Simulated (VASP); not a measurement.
# CaBr2: NMR shieldings, part 2 of 3

Aim: NMR shielding tensors and field gradients of CaBr2. The cell is of the rutile type, one of the forms listed for this formula, which need not be the common one. The start is a computed cell from the Materials Project.

VASP 6.6.1, plane waves and PAW; the level of theory is named at each step.

So far. Step 2 (Ground state): The cell has a gap of 4.16 eV on this mesh and a pressure of -2.4 GPa, which holds the misfit of the given cell and coordinates with this functional, and any error of cutoff, mesh and data sets. Spin-orbit coupling is left out, which can shift or reorder these edges. Forces of up to 0.073 eV/Å remain in these settings, with PBE data sets under LDA.

**3. Shielding tensors**

This step: chemical shifts by linear response (GIPAW), LDA; plane waves and PAW (Br, Ca_sv) (VASP 6.6.1).

LCHIMAG computes the induced currents by linear response. It needs tightly converged orbitals and a cutoff well above the default; LEFG adds the field gradients at no cost.

INCAR

```
SYSTEM = CaBr2
PREC = Accurate
ENCUT = 380
EDIFF = 1E-09
NELM = 100
ISMEAR = 0
SIGMA = 0.01
LREAL = .FALSE.
ALGO = Normal
GGA = CA
NBANDS = 30
LWAVE = .FALSE.
LCHARG = .FALSE.
KPAR = 4
LCHIMAG = .TRUE.
LEFG = .TRUE.
DQ = 0.001
ICHIBARE = 1
LNMR_SYM_RED = .TRUE.
```

POSCAR

```
CaBr2
1.0
    6.8081247400      0.0000000000      0.0000000000
    0.0000000000      6.8081247400      0.0000000000
    0.0000000000      0.0000000000      4.3798669300
Br Ca
4 2
Direct
    0.1977190200      0.8022809800      0.5000000000
    0.3022809800      0.3022809800      0.0000000000
    0.6977190200      0.6977190200      0.0000000000
    0.8022809800      0.1977190200      0.5000000000
    0.5000000000      0.5000000000      0.5000000000
    0.0000000000      0.0000000000      0.0000000000
```

KPOINTS

```
Automatic mesh
0
Gamma
4 4 6
0 0 0
```

PAW data sets: Br and Ca_sv (LDA family, release 64).

Command:

```
$ mpirun -np 4 vasp_std
```

Output:

```text
[banner, memory and clock lines left out]
running    4 mpi-ranks, on    1 nodes
 distrk:  each k-point on    1 cores,    4 groups
 distr:  one band on    1 cores,    1 groups

 POSCAR found type information on POSCAR BrCa
 POSCAR found :  2 types and       6 ions
 LDA part: xc-table for (Slater(with rela. corr.)+CA(PZ))
 , standard interpolation
 POSCAR, INCAR and KPOINTS ok, starting setup
 FFT: planning ... GRIDC
 FFT: planning ... GRID_SOFT
 FFT: planning ... GRID
 WAVECAR not read
 entering main loop
       N       E                     dE             d eps       ncg     rms          rms(c)
DAV:   1     0.352579549221E+03    0.35258E+03   -0.18223E+04  1488   0.110E+03
DAV:   2     0.280109301769E+01   -0.34978E+03   -0.34097E+03  1946   0.296E+02
DAV:   3    -0.242292787503E+02   -0.27030E+02   -0.26935E+02  2108   0.766E+01
DAV:   4    -0.253487974857E+02   -0.11195E+01   -0.11176E+01  2352   0.148E+01
DAV:   5    -0.253898329472E+02   -0.41035E-01   -0.41027E-01  2066   0.187E+00    0.608E+00
DAV:   6    -0.251337099423E+02    0.25612E+00   -0.52608E-01  1736   0.280E+00    0.370E+00
DAV:   7    -0.250929674051E+02    0.40743E-01   -0.30426E-01  1906   0.248E+00    0.804E-01
DAV:   8    -0.250914000244E+02    0.15674E-02   -0.33347E-02  1944   0.782E-01    0.126E-01
DAV:   9    -0.250917603135E+02   -0.36029E-03   -0.21594E-03  2398   0.187E-01    0.672E-02
DAV:  10    -0.250918389991E+02   -0.78686E-04   -0.17843E-04  2162   0.547E-02    0.147E-02
DAV:  11    -0.250918431800E+02   -0.41809E-05   -0.21798E-05  1894   0.282E-02    0.805E-03
DAV:  12    -0.250918436658E+02   -0.48582E-06   -0.21352E-06  2362   0.597E-03    0.234E-03
DAV:  13    -0.250918437573E+02   -0.91452E-07   -0.31642E-07  1866   0.366E-03    0.821E-04
DAV:  14    -0.250918437754E+02   -0.18144E-07   -0.25527E-08  2090   0.851E-04    0.307E-04
DAV:  15    -0.250918437762E+02   -0.80581E-09   -0.15376E-09  1322   0.220E-04
ion   1
     0.0000000     1.0239989     0.0000000    -0.3340514    -0.0000000     0.0000000
     0.0000501     1.0239989     0.0000000    -0.3340514    -0.0000000     0.0000000
     0.0000689     1.0239989     0.0000000    -0.3340514    -0.0000000     0.0000000
     0.0000949     1.0239989     0.0000000    -0.3340514    -0.0000000     0.0000000
     0.0001307     1.0239988     0.0000000    -0.3340513    -0.0000000     0.0000000

     0.0000000    93.5867307     0.0000000   -23.8449280     0.0000000     0.0000000
     0.0000501    93.5824488     0.0000000   -23.8438284     0.0000000     0.0000000
     0.0000689    93.5800734     0.0000000   -23.8432171     0.0000000     0.0000000
     0.0000949    93.5762382     0.0000000   -23.8422295     0.0000000     0.0000000
     0.0001307    93.5700767     0.0000000   -23.8406415     0.0000000     0.0000000

ion   2
     0.0000000    -1.0239989    -0.0000000    -0.3340514    -0.0000000     0.0000000
     0.0000501    -1.0239989    -0.0000000    -0.3340514    -0.0000000     0.0000000
     0.0000689    -1.0239989    -0.0000000    -0.3340514    -0.0000000     0.0000000
     0.0000949    -1.0239989    -0.0000000    -0.3340514    -0.0000000     0.0000000
     0.0001307    -1.0239988    -0.0000000    -0.3340513    -0.0000000     0.0000000

     0.0000000   -93.5867307    -0.0000000   -23.8449280    -0.0000000     0.0000000
     0.0000501   -93.5824488    -0.0000000   -23.8438284    -0.0000000     0.0000000
     0.0000689   -93.5800734    -0.0000000   -23.8432171    -0.0000000     0.0000000
     0.0000949   -93.5762382    -0.0000000   -23.8422295    -0.0000000     0.0000000
     0.0001307   -93.5700767    -0.0000000   -23.8406415    -0.0000000     0.0000000

ion   3
     0.0000000    -1.0239989    -0.0000000    -0.3340514    -0.0000000     0.0000000
     0.0000501    -1.0239989    -0.0000000    -0.3340514    -0.0000000     0.0000000
     0.0000689    -1.0239989    -0.0000000    -0.3340514    -0.0000000     0.0000000
     0.0000949    -1.0239989    -0.0000000    -0.3340514    -0.0000000     0.0000000
     0.0001307    -1.0239988    -0.0000000    -0.3340513    -0.0000000     0.0000000

     0.0000000   -93.5867307    -0.0000000   -23.8449280    -0.0000000     0.0000000
     0.0000501   -93.5824488    -0.0000000   -23.8438284    -0.0000000     0.0000000
     0.0000689   -93.5800734    -0.0000000   -23.8432171    -0.0000000     0.0000000
     0.0000949   -93.5762382    -0.0000000   -23.8422295    -0.0000000     0.0000000
     0.0001307   -93.5700767    -0.0000000   -23.8406415    -0.0000000     0.0000000

ion   4
     0.0000000     1.0239989     0.0000000    -0.3340514    -0.0000000     0.0000000
     0.0000501     1.0239989     0.0000000    -0.3340514    -0.0000000     0.0000000
     0.0000689     1.0239989     0.0000000    -0.3340514    -0.0000000     0.0000000
     0.0000949     1.0239989     0.0000000    -0.3340514    -0.0000000     0.0000000
     0.0001307     1.0239988     0.0000000    -0.3340513    -0.0000000     0.0000000

     0.0000000    93.5867307     0.0000000   -23.8449280     0.0000000     0.0000000
     0.0000501    93.5824488     0.0000000   -23.8438284     0.0000000     0.0000000
     0.0000689    93.5800734     0.0000000   -23.8432171     0.0000000     0.0000000
     0.0000949    93.5762382     0.0000000   -23.8422295     0.0000000     0.0000000
     0.0001307    93.5700767     0.0000000   -23.8406415     0.0000000     0.0000000

ion   5
     0.0000000    -0.0333751     0.0000000    -0.0995700     0.0000000     0.0000000
     0.0000398    -0.0333751     0.0000000    -0.0995699     0.0000000     0.0000000
     0.0000548    -0.0333751     0.0000000    -0.0995699     0.0000000     0.0000000
     0.0000754    -0.0333751     0.0000000    -0.0995699     0.0000000     0.0000000
     0.0001039    -0.0333751     0.0000000    -0.0995699     0.0000000     0.0000000

     0.0000000    -0.4753150     0.0000000     5.0241885     0.0000000     0.0000000
     0.0000398    -0.4753131     0.0000000     5.0241619     0.0000000     0.0000000
     0.0000548    -0.4753120     0.0000000     5.0241464     0.0000000     0.0000000
     0.0000754    -0.4753103     0.0000000     5.0241210     0.0000000     0.0000000
     0.0001039    -0.4753075     0.0000000     5.0240797     0.0000000     0.0000000

ion   6
     0.0000000     0.0333751     0.0000000    -0.0995700     0.0000000    -0.0000000
     0.0000398     0.0333751     0.0000000    -0.0995699     0.0000000    -0.0000000
     0.0000548     0.0333751     0.0000000    -0.0995699     0.0000000    -0.0000000
     0.0000754     0.0333751     0.0000000    -0.0995699     0.0000000    -0.0000000
     0.0001039     0.0333751     0.0000000    -0.0995699     0.0000000    -0.0000000

[...]
RMM:   3    -0.179664152355E+03   -0.52420E+00   -0.15268E+00  2787   0.381E+00
RMM:   4    -0.179706351642E+03   -0.42199E-01   -0.16785E-01  2836   0.103E+00
RMM:   5    -0.179708922672E+03   -0.25710E-02   -0.86385E-03  2835   0.230E-01
RMM:   6    -0.179709116543E+03   -0.19387E-03   -0.65728E-04  2909   0.576E-02
RMM:   7    -0.179709131547E+03   -0.15003E-04   -0.54068E-05  2867   0.147E-02
RMM:   8    -0.179709132698E+03   -0.11515E-05   -0.41348E-06  2772   0.399E-03
RMM:   9    -0.179709132785E+03   -0.86296E-07   -0.27148E-07  2248   0.104E-03
RMM:  10    -0.179709132792E+03   -0.72648E-08   -0.27880E-08  1801   0.304E-04
RMM:  11    -0.179709132792E+03   -0.60135E-09   -0.18786E-09  1348   0.107E-04
BDIR= 3  IDIR= 1  IQ=  0
DAV:   1    -0.112595989935E+04   -0.11260E+04   -0.36580E-10  1152   0.125E-04
DAV:   2    -0.112595989935E+04    0.76852E-10   -0.12205E-10  1152   0.584E-05
       N       E                     dE             d eps       ncg     rms
RMM:   1    -0.172746255491E+03   -0.17275E+03   -0.36248E+02  1973   0.100E+02
RMM:   2    -0.179120627701E+03   -0.63744E+01   -0.24633E+01  2650   0.149E+01
RMM:   3    -0.179643829248E+03   -0.52320E+00   -0.15235E+00  2789   0.381E+00
RMM:   4    -0.179685899351E+03   -0.42070E-01   -0.16734E-01  2804   0.102E+00
RMM:   5    -0.179688459897E+03   -0.25605E-02   -0.85925E-03  2779   0.230E-01
RMM:   6    -0.179688652753E+03   -0.19286E-03   -0.65500E-04  2837   0.575E-02
RMM:   7    -0.179688667696E+03   -0.14943E-04   -0.53738E-05  2746   0.146E-02
RMM:   8    -0.179688668835E+03   -0.11395E-05   -0.40906E-06  2628   0.396E-03
RMM:   9    -0.179688668922E+03   -0.86515E-07   -0.26943E-07  2154   0.104E-03
RMM:  10    -0.179688668929E+03   -0.72560E-08   -0.27679E-08  1746   0.303E-04
RMM:  11    -0.179688668930E+03   -0.59634E-09   -0.18373E-09  1312   0.106E-04
BDIR= 3  IDIR= 1  IQ=  1
DAV:   1    -0.112596037434E+04   -0.11260E+04   -0.51357E-02  1650   0.117E+00
DAV:   2    -0.112596076521E+04   -0.39087E-03   -0.39087E-03  1882   0.304E-01
DAV:   3    -0.112596077857E+04   -0.13366E-04   -0.13366E-04  2350   0.443E-02
DAV:   4    -0.112596077875E+04   -0.18191E-06   -0.18193E-06  1984   0.516E-03
DAV:   5    -0.112596077876E+04   -0.75142E-08   -0.75298E-08  2082   0.797E-04
DAV:   6    -0.112596077876E+04   -0.30695E-09   -0.27721E-09  1408   0.135E-04
       N       E                     dE             d eps       ncg     rms
RMM:   1    -0.172731276211E+03   -0.17273E+03   -0.36247E+02  1971   0.100E+02
RMM:   2    -0.179094994065E+03   -0.63637E+01   -0.24555E+01  2647   0.149E+01
RMM:   3    -0.179621004105E+03   -0.52601E+00   -0.15295E+00  2787   0.382E+00
RMM:   4    -0.179663487718E+03   -0.42484E-01   -0.16702E-01  2831   0.102E+00
RMM:   5    -0.179666046990E+03   -0.25593E-02   -0.85248E-03  2835   0.230E-01
RMM:   6    -0.179666238018E+03   -0.19103E-03   -0.64813E-04  2908   0.573E-02
RMM:   7    -0.179666252862E+03   -0.14844E-04   -0.53462E-05  2867   0.146E-02
RMM:   8    -0.179666253993E+03   -0.11310E-05   -0.40546E-06  2764   0.396E-03
RMM:   9    -0.179666254078E+03   -0.84668E-07   -0.26491E-07  2247   0.103E-03
RMM:  10    -0.179666254085E+03   -0.71002E-08   -0.27143E-08  1799   0.301E-04
RMM:  11    -0.179666254085E+03   -0.58074E-09   -0.17948E-09  1343   0.106E-04
BDIR= 3  IDIR= 2  IQ= -1
DAV:   1    -0.112596268143E+04   -0.11260E+04   -0.50990E-02  1650   0.117E+00
DAV:   2    -0.112596307463E+04   -0.39319E-03   -0.39319E-03  1846   0.306E-01
DAV:   3    -0.112596309855E+04   -0.23920E-04   -0.23920E-04  2420   0.556E-02
DAV:   4    -0.112596309880E+04   -0.25054E-06   -0.25044E-06  1966   0.585E-03
DAV:   5    -0.112596309881E+04   -0.11656E-07   -0.11646E-07  1950   0.752E-04
DAV:   6    -0.112596309881E+04   -0.12983E-09   -0.15774E-09  1282   0.132E-04
       N       E                     dE             d eps       ncg     rms
RMM:   1    -0.173688453464E+03   -0.17369E+03   -0.36712E+02  1995   0.101E+02
RMM:   2    -0.180056507020E+03   -0.63681E+01   -0.24920E+01  2677   0.149E+01
RMM:   3    -0.180547865484E+03   -0.49136E+00   -0.15152E+00  2813   0.375E+00
RMM:   4    -0.180588775302E+03   -0.40910E-01   -0.15940E-01  2813   0.986E-01
RMM:   5    -0.180591231056E+03   -0.24558E-02   -0.83694E-03  2847   0.224E-01
RMM:   6    -0.180591417234E+03   -0.18618E-03   -0.64138E-04  2884   0.561E-02
RMM:   7    -0.180591432176E+03   -0.14942E-04   -0.57731E-05  2861   0.146E-02
RMM:   8    -0.180591433288E+03   -0.11117E-05   -0.37147E-06  2747   0.384E-03
RMM:   9    -0.180591433375E+03   -0.87550E-07   -0.31709E-07  2269   0.106E-03
RMM:  10    -0.180591433382E+03   -0.66292E-08   -0.23664E-08  1801   0.292E-04
RMM:  11    -0.180591433383E+03   -0.55789E-09   -0.18967E-09  1332   0.106E-04
BDIR= 3  IDIR= 2  IQ=  0
DAV:   1    -0.112595989935E+04   -0.11260E+04   -0.36573E-10  1152   0.125E-04
DAV:   2    -0.112595989935E+04    0.55707E-10   -0.11676E-10  1152   0.584E-05
       N       E                     dE             d eps       ncg     rms
RMM:   1    -0.173704488073E+03   -0.17370E+03   -0.36723E+02  1995   0.101E+02
RMM:   2    -0.180081620947E+03   -0.63771E+01   -0.24988E+01  2679   0.149E+01
RMM:   3    -0.180569517223E+03   -0.48790E+00   -0.14871E+00  2811   0.373E+00
RMM:   4    -0.180610300889E+03   -0.40784E-01   -0.16106E-01  2788   0.990E-01
RMM:   5    -0.180612767859E+03   -0.24670E-02   -0.83566E-03  2795   0.224E-01
RMM:   6    -0.180612953890E+03   -0.18603E-03   -0.64210E-04  2817   0.561E-02
RMM:   7    -0.180612968833E+03   -0.14944E-04   -0.57585E-05  2742   0.145E-02
RMM:   8    -0.180612969939E+03   -0.11056E-05   -0.36853E-06  2617   0.381E-03
RMM:   9    -0.180612970027E+03   -0.88381E-07   -0.31741E-07  2181   0.106E-03
RMM:  10    -0.180612970034E+03   -0.67061E-08   -0.23808E-08  1737   0.293E-04
RMM:  11    -0.180612970035E+03   -0.56127E-09   -0.18866E-09  1298   0.106E-04
BDIR= 3  IDIR= 2  IQ=  1
DAV:   1    -0.112595624551E+04   -0.11260E+04   -0.51000E-02  1650   0.117E+00
DAV:   2    -0.112595663808E+04   -0.39257E-03   -0.39257E-03  1830   0.306E-01
DAV:   3    -0.112595666286E+04   -0.24781E-04   -0.24781E-04  2460   0.564E-02
DAV:   4    -0.112595666307E+04   -0.20833E-06   -0.20843E-06  1926   0.555E-03
DAV:   5    -0.112595666308E+04   -0.12114E-07   -0.12130E-07  1966   0.782E-04
DAV:   6    -0.112595666308E+04   -0.19645E-09   -0.19445E-09  1306   0.139E-04
       N       E                     dE             d eps       ncg     rms
RMM:   1    -0.173718053507E+03   -0.17372E+03   -0.36738E+02  1995   0.101E+02
RMM:   2    -0.180100469817E+03   -0.63824E+01   -0.25016E+01  2678   0.149E+01
RMM:   3    -0.180589059371E+03   -0.48859E+00   -0.14891E+00  2810   0.373E+00
RMM:   4    -0.180629908659E+03   -0.40849E-01   -0.16135E-01  2819   0.991E-01
RMM:   5    -0.180632382349E+03   -0.24737E-02   -0.83690E-03  2844   0.225E-01
RMM:   6    -0.180632568882E+03   -0.18653E-03   -0.64439E-04  2891   0.562E-02
RMM:   7    -0.180632583918E+03   -0.15036E-04   -0.58052E-05  2862   0.146E-02
RMM:   8    -0.180632585032E+03   -0.11143E-05   -0.37171E-06  2756   0.384E-03
RMM:   9    -0.180632585120E+03   -0.87968E-07   -0.31876E-07  2265   0.106E-03
RMM:  10    -0.180632585127E+03   -0.66348E-08   -0.23599E-08  1794   0.292E-04
RMM:  11    -0.180632585127E+03   -0.55738E-09   -0.19023E-09  1334   0.105E-04
       N       E                     dE             d eps       ncg     rms
RLQ:   1    -0.257508729034E+01   -0.25751E+01   -0.36701E+01  2090   0.287E+01
RLQ:   2    -0.261645126812E+01   -0.41364E-01   -0.12904E-01  2473   0.115E+00
RLQ:   3    -0.261908589059E+01   -0.26346E-02   -0.62055E-03  2538   0.198E-01
RLQ:   4    -0.261925331620E+01   -0.16743E-03   -0.60097E-04  2600   0.508E-02
RLQ:   5    -0.261926587380E+01   -0.12558E-04   -0.40348E-05  2531   0.124E-02
RLQ:   6    -0.261926675993E+01   -0.88613E-06   -0.31625E-06  2263   0.309E-03
RLQ:   7    -0.261926682855E+01   -0.68613E-07   -0.23112E-07  1903   0.869E-04
RLQ:   8    -0.261926683388E+01   -0.53313E-08   -0.20670E-08  1499   0.249E-04
RLQ:   9    -0.261926683434E+01   -0.46217E-09   -0.14490E-09  1184   0.995E-05
```

Elapsed: 15 min, on 4 MPI ranks of AMD EPYC 7R43, shared host; peak memory 2.2 GiB.

[end of part 2 of 3]

[Lines on the potential files, build, host, timing and source positions are cut from VASP's logs without a mark.]

[Logs are printed without paths, hosts, clocks, repeated set-up lines and the standing remarks that a program may print on its own settings, such as how far it seeks lower states.]

[Hosts, paths, dates, database ids (printed as entryN), source tags and the programs' standing remarks are cut or masked in the printed files.]
